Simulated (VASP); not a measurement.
# Si in VASP: a series of runs

Si is run at these levels: r2SCAN; tasks: single point.

All numbers are computed with VASP 6.6.1; they aren't measurements. Logs are shortened: lines on timing, memory, paths and dates and some standing lists are left out, and cuts for length are marked.

### Step 1. The cell of the first run

The structure is cubic, space group Fd-3m (No. 227). The conventional cell has a = 4.996 Å, b = 4.996 Å, c = 4.996 Å, α = 90.00°, β = 90.00°, γ = 90.00°. Within 2.9 Å of Si (site symmetry -43m) lie 4 Si at 2.16 Å.

### Step 2. Single point, r2SCAN (strain -0.080 along x and y, -0.080 along z)

Input file POSCAR:

```
Si
1.0
    0.0000000000      2.4982324000      2.4982324000
    2.4982324000      0.0000000000      2.4982324000
    2.4982324000      2.4982324000      0.0000000000
Si
2
Direct
    0.5000000000      0.5000000000      0.5000000000
    0.7500000000      0.7500000000      0.7500000000
```

Input file INCAR.step1:

```
PREC = Accurate ; ENCUT = 520
ISMEAR = 0 ; SIGMA = 0.05
LREAL = F ; LASPH = T
NELM = 60 ; NBANDS = 11
GGA = PE ; ALGO = Normal
EDIFF = 1E-4 ; LWAVE = T
LCHARG = F
```

Input file INCAR.step2:

```
PREC = Accurate ; ENCUT = 520
EDIFF = 1E-6 ; ISMEAR = 0
SIGMA = 0.05 ; LREAL = F
LASPH = T ; NELM = 60
ALGO = Normal ; ISIF = 2
LWAVE = F ; LCHARG = F
METAGGA = R2SCAN ; LMIXTAU = T
NBANDS = 11 ; ISTART = 1
```

Input file KPOINTS:

```
regular mesh
0
Gamma
  10 10 10
```

Potentials or basis: VASP PAW PBE potentials, release 64 (Si).

The run is started by

```sh
$ cat potpaw_PBE.64/Si/POTCAR > POTCAR
$ cp INCAR.step1 INCAR
$ mpirun -np 1 vasp_std > vasp.out
$ cp INCAR.step2 INCAR
$ mpirun -np 1 vasp_std > vasp.out
```

OUTCAR:

```text
PREC = Accurate
   ENCUT = 520
   EDIFF = 1E-6
   ISMEAR = 0
   LREAL = F
   LASPH = T
   NELM = 60
   ISIF = 2
   METAGGA = R2SCAN
   ISTART = 1

 ion  position               nearest neighbor table
   1  0.500  0.500  0.500-   2 2.16   2 2.16   2 2.16   2 2.16
   2  0.750  0.750  0.750-   1 2.16   1 2.16   1 2.16   1 2.16

  LATTYP: Found a face centered cubic cell.
 ALAT       =     4.9964648000

  Lattice vectors:

 A1 = (   0.0000000000,   2.4982324000,   2.4982324000)
 A2 = (   2.4982324000,   0.0000000000,   2.4982324000)
 A3 = (   2.4982324000,   2.4982324000,   0.0000000000)

Analysis of symmetry for initial positions (statically):
=====================================================================
 Subroutine PRICEL returns:
 Original cell was already a primitive cell.

 Routine SETGRP: Setting up the symmetry group for a
 face centered cubic supercell.

 Subroutine GETGRP returns: Found 48 space group operations
 (whereof 24 operations were pure point group operations)
 out of a pool of 48 trial point group operations.

The static configuration has the point symmetry T_d .
 The point group associated with its full space group is O_h .

Analysis of symmetry for dynamics (positions and initial velocities):
=====================================================================
 Subroutine PRICEL returns:
 Original cell was already a primitive cell.

 Routine SETGRP: Setting up the symmetry group for a
 face centered cubic supercell.

 Subroutine GETGRP returns: Found 48 space group operations
 (whereof 24 operations were pure point group operations)
 out of a pool of 48 trial point group operations.

The dynamic configuration has the point symmetry T_d .
 The point group associated with its full space group is O_h .

 Subroutine INISYM returns: Found 48 space group operations
 (whereof 24 operations are pure point group operations),
 and found     1 'primitive' translations

----------------------------------------------------------------------------------------

                                     Primitive cell

  volume of cell :      31.1838

  direct lattice vectors                    reciprocal lattice vectors
     0.000000000  2.498232400  2.498232400    -0.200141508  0.200141508  0.200141508
     2.498232400  0.000000000  2.498232400     0.200141508 -0.200141508  0.200141508
     2.498232400  2.498232400  0.000000000     0.200141508  0.200141508 -0.200141508

  length of vectors
     3.533034142  3.533034142  3.533034142     0.346655261  0.346655261  0.346655261

  position of ions in fractional coordinates (direct lattice)
     0.500000000  0.500000000  0.500000000
     0.750000000  0.750000000  0.750000000

  ion indices of the primitive-cell ions
   primitive index   ion index
                 1           1
                 2           2

----------------------------------------------------------------------------------------

 KPOINTS: regular mesh

Automatic generation of k-mesh.
 Grid dimensions read from file:
 generate k-points for:   10   10   10

 Generating k-lattice:

  Cartesian coordinates                     Fractional coordinates (reciprocal lattice)
    -0.020014151  0.020014151  0.020014151     0.100000000  0.000000000  0.000000000
     0.020014151 -0.020014151  0.020014151     0.000000000  0.100000000  0.000000000
     0.020014151  0.020014151 -0.020014151     0.000000000  0.000000000  0.100000000

  Length of vectors
     0.034665526  0.034665526  0.034665526

  Shift w.r.t. Gamma in fractional coordinates (k-lattice)
     0.000000000  0.000000000  0.000000000

 Subroutine IBZKPT returns following result:
 ===========================================

 Found     47 irreducible k-points:

 Following reciprocal coordinates:
            Coordinates               Weight
  0.000000  0.000000  0.000000      1.000000
  0.100000  0.000000  0.000000      8.000000
  0.200000  0.000000  0.000000      8.000000
  0.300000  0.000000  0.000000      8.000000
  0.400000  0.000000  0.000000      8.000000
  0.500000  0.000000  0.000000      4.000000
[... 16 lines left out ...]
  0.300000  0.300000  0.000000      6.000000
  0.400000  0.300000  0.000000     24.000000
 [... further k-points ...]
   k-points           NKPTS =     47   k-points in BZ     NKDIM =     47   number of bands    NBANDS=     11
   number of dos      NEDOS =    301   number of ions     NIONS =      2
   total plane-waves  NPLWV =  21952
   dimension x,y,z NGX =    28 NGY =   28 NGZ =   28
   dimension x,y,z NGXF=    56 NGYF=   56 NGZF=   56
   ions per type =               2
   NGX,Y,Z   is equivalent  to a cutoff of  13.18, 13.18, 13.18 a.u.
   NGXF,Y,Z  is equivalent  to a cutoff of  26.35, 26.35, 26.35 a.u.
 SYSTEM =  unknown system
   PREC   = accura    normal or accurate (medium, high low for compatibility)
   ISTART =      1    job   : 0-new  1-cont  2-samecut
   ICHARG =      0    charge: 1-file 2-atom 10-const
   ISPIN  =      1    spin polarized calculation?
   LNONCOLLINEAR =      F non collinear calculations
   LSORBIT =      F    spin-orbit coupling
   LASPH  =      T    aspherical Exc in radial PAW
   ENCUT  =  520.0 eV  38.22 Ry    6.18 a.u.   6.57  6.57  6.57*2*pi/ulx,y,z
   NELM   =     60;   NELMIN=  2; NELMDL=  0     # of ELM steps
   EDIFF  = 0.1E-05   stopping-criterion for ELM
   LREAL  =      F    real-space projection
   EDIFFG = 0.1E-04   stopping-criterion for IOM
   NSW    =      0    number of steps for IOM
   IBRION =     -1    ionic relax: 0-MD 1-quasi-New 2-CG
   NFREE  =      0    steps in history (QN), initial steepest desc. (CG)
   ISIF   =      2    stress and relaxation
   ISYM   =      2    0-nonsym 1-usesym 2-fastsym
   POTIM  = 0.5000    time-step for ionic-motion
   TEBEG  =    0.0;   TEEND  =   0.0 temperature during run
   PSTRESS=    0.0 pullay stress
   NELECT =       8.0000    total number of electrons
   NUPDOWN=      -1.0000    fix difference up-down
   EMIN   =  10.00;   EMAX   =-10.00  energy-range for DOS
   EFERMI =   0.00;   METHOD = LEGACY
   ISMEAR =     0;   SIGMA  =   0.05  broadening in eV -4-tet -1-fermi 0-gaus
   EFERMI_NEDOS =   21; number of points for ismear=-14 and -15
   IALGO  =     38    algorithm
   IMIX   =      4    mixing-type and parameters
     AMIX     =   0.40;   BMIX     =  1.00
     AMIX_MAG =   1.60;   BMIX_MAG =  1.00
  volume/ion in A,a.u.               =      15.59       105.22
  Fermi-wavevector in a.u.,A,eV,Ry     =   1.040228  1.965746 14.722523  1.082075
  Thomas-Fermi vector in A             =   2.174794
   LORBIT       =      0    0 simple, 1 ext, 2 COOP (PROOUT), +10 PAW based schemes
   METAGGA = R2SCAN    functional components
   LHFCALC =     F    Hartree Fock is set to
   AEXX    =    0.0000 exact exchange contribution
   IVDW    =     0    specifies the selected vdW correction
   LEPSILON=     F    determine dielectric tensor
   LRPA    =     F    only Hartree local field effects (RPA)
 non-spin polarized calculation
 Gauss-broadening in eV      SIGMA  =   0.05
  energy-cutoff  :      520.00
  volume of cell :       31.18
 maximum number of plane-waves:       869
 NGX is ok and might be reduce to    28
   NGX = 13   NGY = 13   NGZ = 13

 number of electron       7.9999999 magnetization

 Free energy of the ion-electron system (eV)
  ---------------------------------------------------
  ext. energy  EPLUGINS =         0.00000000
  ---------------------------------------------------
  free energy    TOTEN  =       -16.59714627 eV

  energy without entropy =      -16.59714597  energy(sigma->0) =      -16.59714612

 E-fermi :   8.7240     XC(G=0): -10.8899

 val. band max:        8.5978217980   @ k =   0.0000   0.0000   0.0000
 cond. band min:       8.8565238214   @ k =   0.4000   0.4000   0.0000
 fundamental gap:      0.2587020233
 Fermi energy:         8.7240257708

 k-point     1 :       0.0000    0.0000    0.0000
  band No.  band energies     occupation
      1      -5.9185      2.00000
      2       8.5978      1.99964
      3       8.5978      1.99964
      4       8.5978      1.99964
      5      11.4260      0.00000
      6      11.4260      0.00000
      7      11.4260      0.00000
      8      15.8950      0.00000
      9      16.7829      0.00000
     10      16.7829      0.00000
     11      18.5856      0.00000

 k-point     2 :       0.1000    0.0000    0.0000
  band No.  band energies     occupation
      1      -5.7493      2.00000
      2       7.2943      2.00000
      3       8.3287      2.00000
      4       8.3287      2.00000
      5      11.8227      0.00000
      6      11.8229      0.00000
      7      11.8230      0.00000
      8      16.3501      0.00000
      9      16.3501      0.00000
     10      16.5124      0.00000
     11      19.2213      0.00000

 k-point     3 :       0.2000    0.0000    0.0000
  band No.  band energies     occupation
      1      -5.2473      2.00000
      2       5.0424      2.00000
      3       7.8400      2.00000
      4       7.8400      2.00000
      5      11.8844      0.00000
      6      12.4234      0.00000
      7      12.4234      0.00000
      8      16.0170      0.00000
      9      16.0170      0.00000
     10      17.8045      0.00000
     11      19.7309      0.00000
[... 267 lines left out ...]
 k-point    23 :       0.3000    0.3000    0.0000
  band No.  band energies     occupation
      1      -3.9126      2.00000
      2       3.8505      2.00000
      3       5.6334      2.00000
      4       5.6334      2.00000
      5       9.2832      0.00000
      6      10.7990      0.00000
      7      16.7484      0.00000
      8      16.7484      0.00000
      9      18.9742      0.00000
     10      22.0022      0.00000
     11      24.1908      0.00000

 k-point    24 :       0.4000    0.3000    0.0000
  band No.  band energies     occupation
      1      -3.1099      2.00000
      2       2.5579      2.00000
      3       4.7881      2.00000
      4       5.3760      2.00000
      5       9.4564      0.00000
      6      10.7075      0.00000
      7      17.0275      0.00000
      8      17.3537      0.00000
      9      20.4502      0.00000
     10      23.3526      0.00000
     11      23.8473      0.00000

 [... further k-points ...]

------------------------ aborting loop because EDIFF is reached ----------------------------------------

  FORCE on cell =-STRESS in cart. coord.  units (eV):
  Direction    XX          YY          ZZ          XY          YZ          ZX
  --------------------------------------------------------------------------------------
  -------------------------------------------------------------------------------------
  Total        8.1167614      8.1167614      8.1167614     -0.0000000      0.0000000     -0.0000000
  in kB      417.0276567    417.0276567    417.0276567     -0.0000000      0.0000000     -0.0000000
  external PRESSURE =     417.0276567 kB  Pullay stress =       0.0000000 kB

 VOLUME and BASIS-vectors are now :
 -----------------------------------------------------------------------------
  energy-cutoff  :      520.00
  volume of cell :       31.18
      direct lattice vectors                 reciprocal lattice vectors
     0.000000000  2.498232400  2.498232400    -0.200141508  0.200141508  0.200141508
     2.498232400  0.000000000  2.498232400     0.200141508 -0.200141508  0.200141508
     2.498232400  2.498232400  0.000000000     0.200141508  0.200141508 -0.200141508

 POSITION                                       TOTAL-FORCE (eV/Angst)
 -----------------------------------------------------------------------------------
      2.49823      2.49823      2.49823        -0.000000      0.000000      0.000000
      3.74735      3.74735      3.74735         0.000000     -0.000000     -0.000000
 -----------------------------------------------------------------------------------
    total drift:                                0.000000      0.000000     -0.000000

  FREE ENERGIE OF THE ION-ELECTRON SYSTEM (eV)
  ---------------------------------------------------
  free  energy   TOTEN  =       -16.5971462671 eV

  energy  without entropy=      -16.5971459711  energy(sigma->0) =      -16.59714612
```

Run time: 53 s. Hardware: 1 thread of Intel Xeon Platinum 8259CL at 2.50GHz (Skylake/Cascade Lake), shared host; peak memory 0.16 GiB.

Results:

| Property | Result |
| --- | --- |
| Free energy | -16.5971 eV |
| Pressure | 41.7 GPa |
| Band gap on the k mesh | 0.26 eV, indirect (least direct gap 2.83 eV) |

Caveat: the cell differs from its parent crystal (strain -0.080 along x and y, -0.080 along z); the PAW data sets were made with another functional, which shifts forces and pressure a little. A k mesh can miss the band edges.

### Step 3. Single point, r2SCAN (strain -0.040 along x and y, +0.000 along z)

Input file POSCAR:

```
Si
1.0
    0.0000000000      2.6068512000      2.7154700000
    2.6068512000      0.0000000000      2.7154700000
    2.6068512000      2.6068512000      0.0000000000
Si
2
Direct
    0.5000000000      0.5000000000      0.5000000000
    0.7500000000      0.7500000000      0.7500000000
```

Input file INCAR.step1:

```
PREC = Accurate
ENCUT = 520
ISMEAR = 0
SIGMA = 0.05
LREAL = F
LASPH = T
NELM = 80
NBANDS = 11
GGA = PE
ALGO = Normal
EDIFF = 1E-4
LWAVE = T
LCHARG = F
```

Input file INCAR.step2:

```
PREC = Accurate
ENCUT = 520
EDIFF = 1E-6
ISMEAR = 0
SIGMA = 0.05
LREAL = F
LASPH = T
NELM = 80
ALGO = Normal
ISIF = 2
LWAVE = F
LCHARG = F
METAGGA = R2SCAN
LMIXTAU = T
NBANDS = 11
ISTART = 1
```

KPOINTS is that of step 2.

Potentials or basis: VASP PAW PBE potentials, release 64 (Si).

The run is started by

```sh
$ cat potpaw_PBE.64/Si/POTCAR > POTCAR
$ cp INCAR.step1 INCAR
$ mpirun -np 1 vasp_std > vasp.out
$ cp INCAR.step2 INCAR
$ mpirun -np 1 vasp_std > vasp.out
```

It took 1.8 min on 1 thread of Intel Xeon Platinum 8259CL at 2.50GHz (Skylake/Cascade Lake), shared host; peak memory 0.17 GiB.

Results (log left out):

* Free energy: -17.4380 eV
* Pressure: 10.0 GPa
* Band gap on the k mesh: 0.39 eV, indirect (least direct gap 2.64 eV)

Stress tensor (GPa, compression positive):
```
11.59  0.00  0.00
 0.00 11.59  0.00
 0.00  0.00  6.91
```

Levels at points of the mesh, in eV from the valence-band top:
```tsv
k point	band 1	band 2	band 3	band 4	band 5	band 6	band 7	band 8
(0.00, 0.00, 0.00)	-13.24	-0.34	0.00	0.00	2.64	2.64	2.79	4.88
(0.50, 0.00, 0.00)	-10.57	-7.80	-1.69	-1.23	1.98	3.36	3.61	8.39
(0.50, 0.50, 0.00)	-8.75	-8.75	-3.11	-3.11	0.88	0.88	11.60	11.60
(0.50, 0.00, 0.50)	-8.46	-8.46	-3.47	-3.47	0.52	0.52	11.06	11.06
```

Caveat: the cell differs from its parent crystal (strain -0.040 along x and y, +0.000 along z); the PAW data sets were made with another functional, which shifts forces and pressure a little.
